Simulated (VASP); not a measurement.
**Core-hole spectrum of BaTiO3**

Wanted: the near-edge structure of BaTiO3. The cell has space group P4/mmm. Within 0.03 Å the cell has the higher symmetry Pm-3m, so small anisotropies below come from that deviation of the entry. The start is a cell from a database of measured crystal structures.

Method: PBE, no spin polarisation; plane waves and PAW (O, Ba_sv_GW, Ti_sv, O), in the first sound run; inputs show where later runs differ, in VASP 6.6.1.

This is a report of a sequence of runs, with most program output left out.

## 1. Set-up

Symmetry: P4/mmm, No. 123, tetragonal system. Conventional cell: a = 4.000 Å, b = 4.000 Å, c = 4.018 Å, α = 90.00°, β = 90.00°, γ = 90.00°. O has 2 Ti at 2.00 Å and 4 Ba at 2.83 Å nearest. Nearest to Ba lie 12 O at 2.83 Å. Ti has 6 O at 2.00 to 2.01 Å nearest. O has 2 Ti at 2.01 Å and 4 Ba at 2.83 Å nearest. Farther neighbours and most contacts between anions are not listed.

## 2. Supercell without a hole

The cell without a hole gives, with ICORELEVEL = 1, the Kohn-Sham core levels of the initial state. It is a supercell, which puts a hole 5.7 Å from its nearest image.

INCAR

```
SYSTEM = BaTiO3
PREC = Accurate
ENCUT = 400
EDIFF = 1E-05
NELM = 100
ISMEAR = 0
SIGMA = 0.05
LREAL = .FALSE.
ALGO = Normal
GGA = PE
NBANDS = 50
LASPH = .TRUE.
LWAVE = .FALSE.
LCHARG = .FALSE.
KPAR = 2
NCORE = 4
ICORELEVEL = 1
```

POSCAR

```
BaTiO3
1.0
   -3.9998000000      3.9998000000      0.0000000000
   -3.9998000000     -3.9998000000      0.0000000000
    3.9998000000      0.0000000000      4.0180000000
O Ba Ti O
1 2 2 5
Direct
    0.0000000000      0.5000000000      0.5000000000
    0.5000000000      0.5000000000      0.0000000000
    0.0000000000      0.0000000000      0.0000000000
    0.7500000000      0.2500000000      0.5000000000
    0.2500000000      0.7500000000      0.5000000000
    0.5000000000      0.0000000000      0.5000000000
    0.5000000000      0.5000000000      0.5000000000
    0.0000000000      0.0000000000      0.5000000000
    0.5000000000      0.0000000000      0.0000000000
    0.0000000000      0.5000000000      0.0000000000
```

KPOINTS

```
Automatic mesh
0
Gamma
3 3 3
0 0 0
```

Potentials, in the order of the species: O, Ba_sv_GW, Ti_sv and O (PBE family, release 64).

Command:

```
> mpirun -np 8 vasp_std
```

Elapsed: 29 s, on 8 MPI ranks of AMD EPYC 7R43, shared host; peak memory 1.1 GiB; 3.6 min of CPU time.

These are scalar-relativistic Kohn-Sham levels of the ground state, with no core hole, so they are not binding energies.

This step gave:

```yaml
free_energy_toten: -83.0684 eV
fermi_energy: 5.766 eV
pressure: -2.882 GPa
```

The two shallowest core shells, for the first atom of each element alone. Core levels, by row:

```csv
atom,shell,level below the valence-band top (eV)
O1,1s,504.1
Ba2,4p,171.4
Ba2,4d,80.12
Ti4,2s,531.8
Ti4,2p,439
O9,1s,504.1
```

## 3. K edge, Wyckoff site O e, full hole

This step: supercell core-hole method, PBE, full hole, no spin polarisation; plane waves and PAW (O, Ba_sv_GW, Ti_sv, O) (VASP 6.6.1).

One core electron is taken from the first atom, which POSCAR lists as a species of its own, and NELECT stays that of the neutral valence shell, so the cell is charged against a background. NBANDS covers the range above the edge. The first density still holds the charge taken from the core, which is what the BRMIX lines of the log report.

INCAR

```
SYSTEM = BaTiO3
PREC = Accurate
ENCUT = 400
EDIFF = 1E-06
NELM = 100
ISMEAR = 0
SIGMA = 0.05
LREAL = .FALSE.
ALGO = Normal
GGA = PE
NBANDS = 120
LASPH = .TRUE.
LWAVE = .FALSE.
LCHARG = .FALSE.
KPAR = 2
ICORELEVEL = 2
CLNT = 1
CLN = 1
CLL = 0
CLZ = 1
CH_LSPEC = .TRUE.
CH_NEDOS = 1500
CH_SIGMA = 0.5
NELECT = 80
```

POSCAR is that of step 2.

KPOINTS is that of step 2.

Command:

```
> mpirun -np 8 vasp_std
```

Run time: 55 s. Hardware: 8 MPI ranks; peak memory 1.2 GiB; 7.1 min of CPU time.

This step gave:

```
free energy (TOTEN) : -227.1053 eV
Fermi energy        : 5.835 eV
```

The imaginary dielectric function times 10^5 has structure finer than the step of the table below, so its rows give means over 1 eV, whole bins alone (the curve runs from 516 to 561 eV). Peaks (eV: height): xx 524.5: 35.0, 526.2: 47.2, 536.4: 61.3; yy 523.0: 23.7, 528.5: 30.9, 531.6: 18.2, 536.2: 20.1, 538.2: 16.8, 543.5: 24.8, 551.6: 25.1; zz 523.0: 24.0, 528.6: 31.0, 531.6: 18.3, 536.2: 20.3, 538.1: 16.3, 543.5: 23.4, 551.7: 26.5.

Smoothed further by a Gaussian, to a width of roughly 1 to 1.2 eV in all; heights scale with one over the cell volume; the energy axis is the program's own, and the fall at its high end is where NBANDS ends. The imaginary dielectric function times 10^5 by photon energy; means over each step:

```csv
photon energy (eV),xx,yy,zz
518,0,0.00177,0.00178
519,0,0.107,0.105
520,1.3e-4,0.362,0.350
521,0.0596,0.448,0.463
522,0.932,8.50,8.72
523,2.88,21.5,21.8
524,22.1,8.42,8.37
525,31.0,0.858,0.862
526,42.6,3.66,3.88
527,27.5,15.3,15.4
528,10.8,27.5,27.1
529,10.2,26.5,26.7
530,8.01,10.5,10.6
531,12.2,12.9,12.9
532,5.30,15.4,15.6
533,4.62,12.6,13.0
534,6.36,13.0,12.8
535,27.6,11.6,11.5
536,53.8,18.0,18.1
537,45.4,13.9,14.3
538,17.9,15.6,15.2
539,5.96,10.0,9.42
540,3.62,6.32,6.01
541,4.43,7.93,7.90
542,2.87,9.64,10.3
543,2.21,19.4,19.2
544,5.87,19.3,18.1
545,6.19,8.92,8.65
546,4.80,7.83,7.83
547,2.65,5.53,5.73
548,5.43,4.15,4.34
549,4.01,4.94,5.24
550,5.87,12.6,13.5
551,6.70,22.3,22.9
552,5.74,22.3,23.6
553,1.49,7.45,7.45
554,0.0887,0.445,0.392
555,2.6e-4,0.00123,0.00101
```

The smoothed xx curve reaches a tenth of its top at about 523 eV.

## 4. K edge, Wyckoff site O e, no hole

This step: supercell core-hole method, PBE, no hole, no spin polarisation; plane waves and PAW (O, Ba_sv_GW, Ti_sv, O) (VASP 6.6.1).

With CLZ = 0 the final states feel no hole, which shows what the hole does. NBANDS covers the range above the edge.

Edit INCAR of step 3 so:

```diff
@@ -19,3 +19,3 @@
 CLL = 0
-CLZ = 1
+CLZ = 0
 CH_LSPEC = .TRUE.
@@ -23,2 +23 @@
 CH_SIGMA = 0.5
-NELECT = 80
```

POSCAR is that of step 3.

KPOINTS is that of step 3.

Command:

```
> mpirun -np 8 vasp_std
```

Run time: 60 s. Hardware: 8 MPI ranks; peak memory 1.2 GiB; 7.9 min of CPU time.

Numbers from this step:

```yaml
free_energy_toten: -83.0684 eV
fermi_energy: 5.851 eV
pressure: -2.904 GPa
```

The imaginary dielectric function times 10^5 has structure finer than the step of the table below, so its rows give means over 1 eV, whole bins alone (the curve runs from 519 to 564 eV). Peaks (eV: height): xx 526.9: 63.4, 537.1: 72.9; yy 523.5: 46.9, 529.3: 46.3, 531.7: 22.8, 533.3: 19.9, 537.1: 21.7, 543.6: 27.8, 550.7: 16.7; zz 523.5: 47.6, 529.3: 46.6, 531.7: 23.0, 537.2: 22.7, 543.5: 26.3, 550.6: 17.1.

Smoothed further by a Gaussian, to a width of roughly 1 to 1.2 eV in all; heights scale with one over the cell volume; the energy axis is the program's own, and the fall at its high end is where NBANDS ends. Table of imaginary dielectric function times 10^5 by photon energy; means over each step:

```csv
photon energy (eV),xx,yy,zz
520,0,1.1e-4,1.2e-4
521,0.0121,0.0945,0.101
522,0.628,6.23,6.41
523,1.92,33.8,34.4
524,5.95,32.9,33.1
525,25.6,4.68,4.62
526,34.9,3.61,3.89
527,57.5,11.9,12.0
528,34.0,21.8,21.4
529,18.7,40.1,40.1
530,10.4,29.0,29.0
531,14.3,17.9,17.9
532,5.86,19.4,19.6
533,4.33,17.3,17.8
534,3.46,15.4,15.2
535,13.7,14.6,14.7
536,32.8,14.1,13.9
537,67.8,20.7,21.5
538,52.4,20.6,20.7
539,22.6,16.1,15.2
540,8.65,8.62,8.17
541,8.06,9.82,9.72
542,4.00,11.8,12.5
543,2.65,21.3,21.5
544,6.39,23.6,22.1
545,7.34,11.8,11.3
546,5.88,10.9,10.7
547,3.05,6.75,6.85
548,4.61,4.42,4.59
549,4.31,4.12,4.29
550,6.50,11.9,12.7
551,6.18,16.6,16.5
552,3.42,16.1,13.3
553,1.19,7.40,4.75
554,0.0569,0.348,0.198
555,1.8e-4,0.00111,5.9e-4
```

The smoothed xx curve reaches a tenth of its top at about 524 eV.

## 5. Summary

This step: supercell core-hole method, PBE; plane waves and PAW (VASP 6.6.1).

This step runs nothing: it gathers the runs above.

Core-hole runs:

```csv
site,hole,cost (core minutes)
O e,full hole,7.33
O e,no hole,8
```

## 6. Summary of results

```json
{
  "K edge of O e, full hole": "xx reaches a tenth of its top at 523.45 eV on the program's axis; share within the next 5 eV of the next 20 eV: 39 %",
  "K edge of O e, no hole": "xx reaches a tenth of its top at 524.18 eV on the program's axis; share within the next 5 eV of the next 20 eV: 39 %"
}
```

The O K edge, for light polarised along x, reaches a tenth of its top at 523.45 eV on the program's axis. That mark passes over any weaker pre-edge, and only dipole transitions enter. In the charged run (full hole) weight just under or at the onset may be a state bound to the hole or the highest filled band counted as a final state; this wasn't checked, so onset and share of that run are in doubt. Share of the first 20 eV of absorption that lies within 5 eV of the onset: 39 % with no hole and 39 % with full hole. Measured from each run's own onset, the share hardly changes. One site of the element was run (Wyckoff letter e). With 10 atoms and a 3×3×3 mesh the peak shapes still carry the imprint of the mesh, and the holes are close enough to feel one another. The fall at the high end is where NBANDS ends. The other core electrons stay frozen, so neither the program's energy axis nor the change of TOTEN is an excitation energy; spectra are aligned at the onset when set beside measurement. Not tabulated here, as repeats of values shown or as unfit to read for their mesh, reference level or band range: gaps (K edge, supercell without a hole); pressures of a box with vacuum or a charge (K edge); core levels (K edge).

[Lines on the potential files, build, host, timing and source positions are cut from VASP's logs without a mark.]

[Logs are printed without paths, hosts, clocks, repeated set-up lines and the standing remarks that a program may print on its own settings, such as how far it seeks lower states.]

[Hosts, paths, dates, database ids (printed as entryN), source tags and the programs' standing remarks are cut or masked in the printed files.]
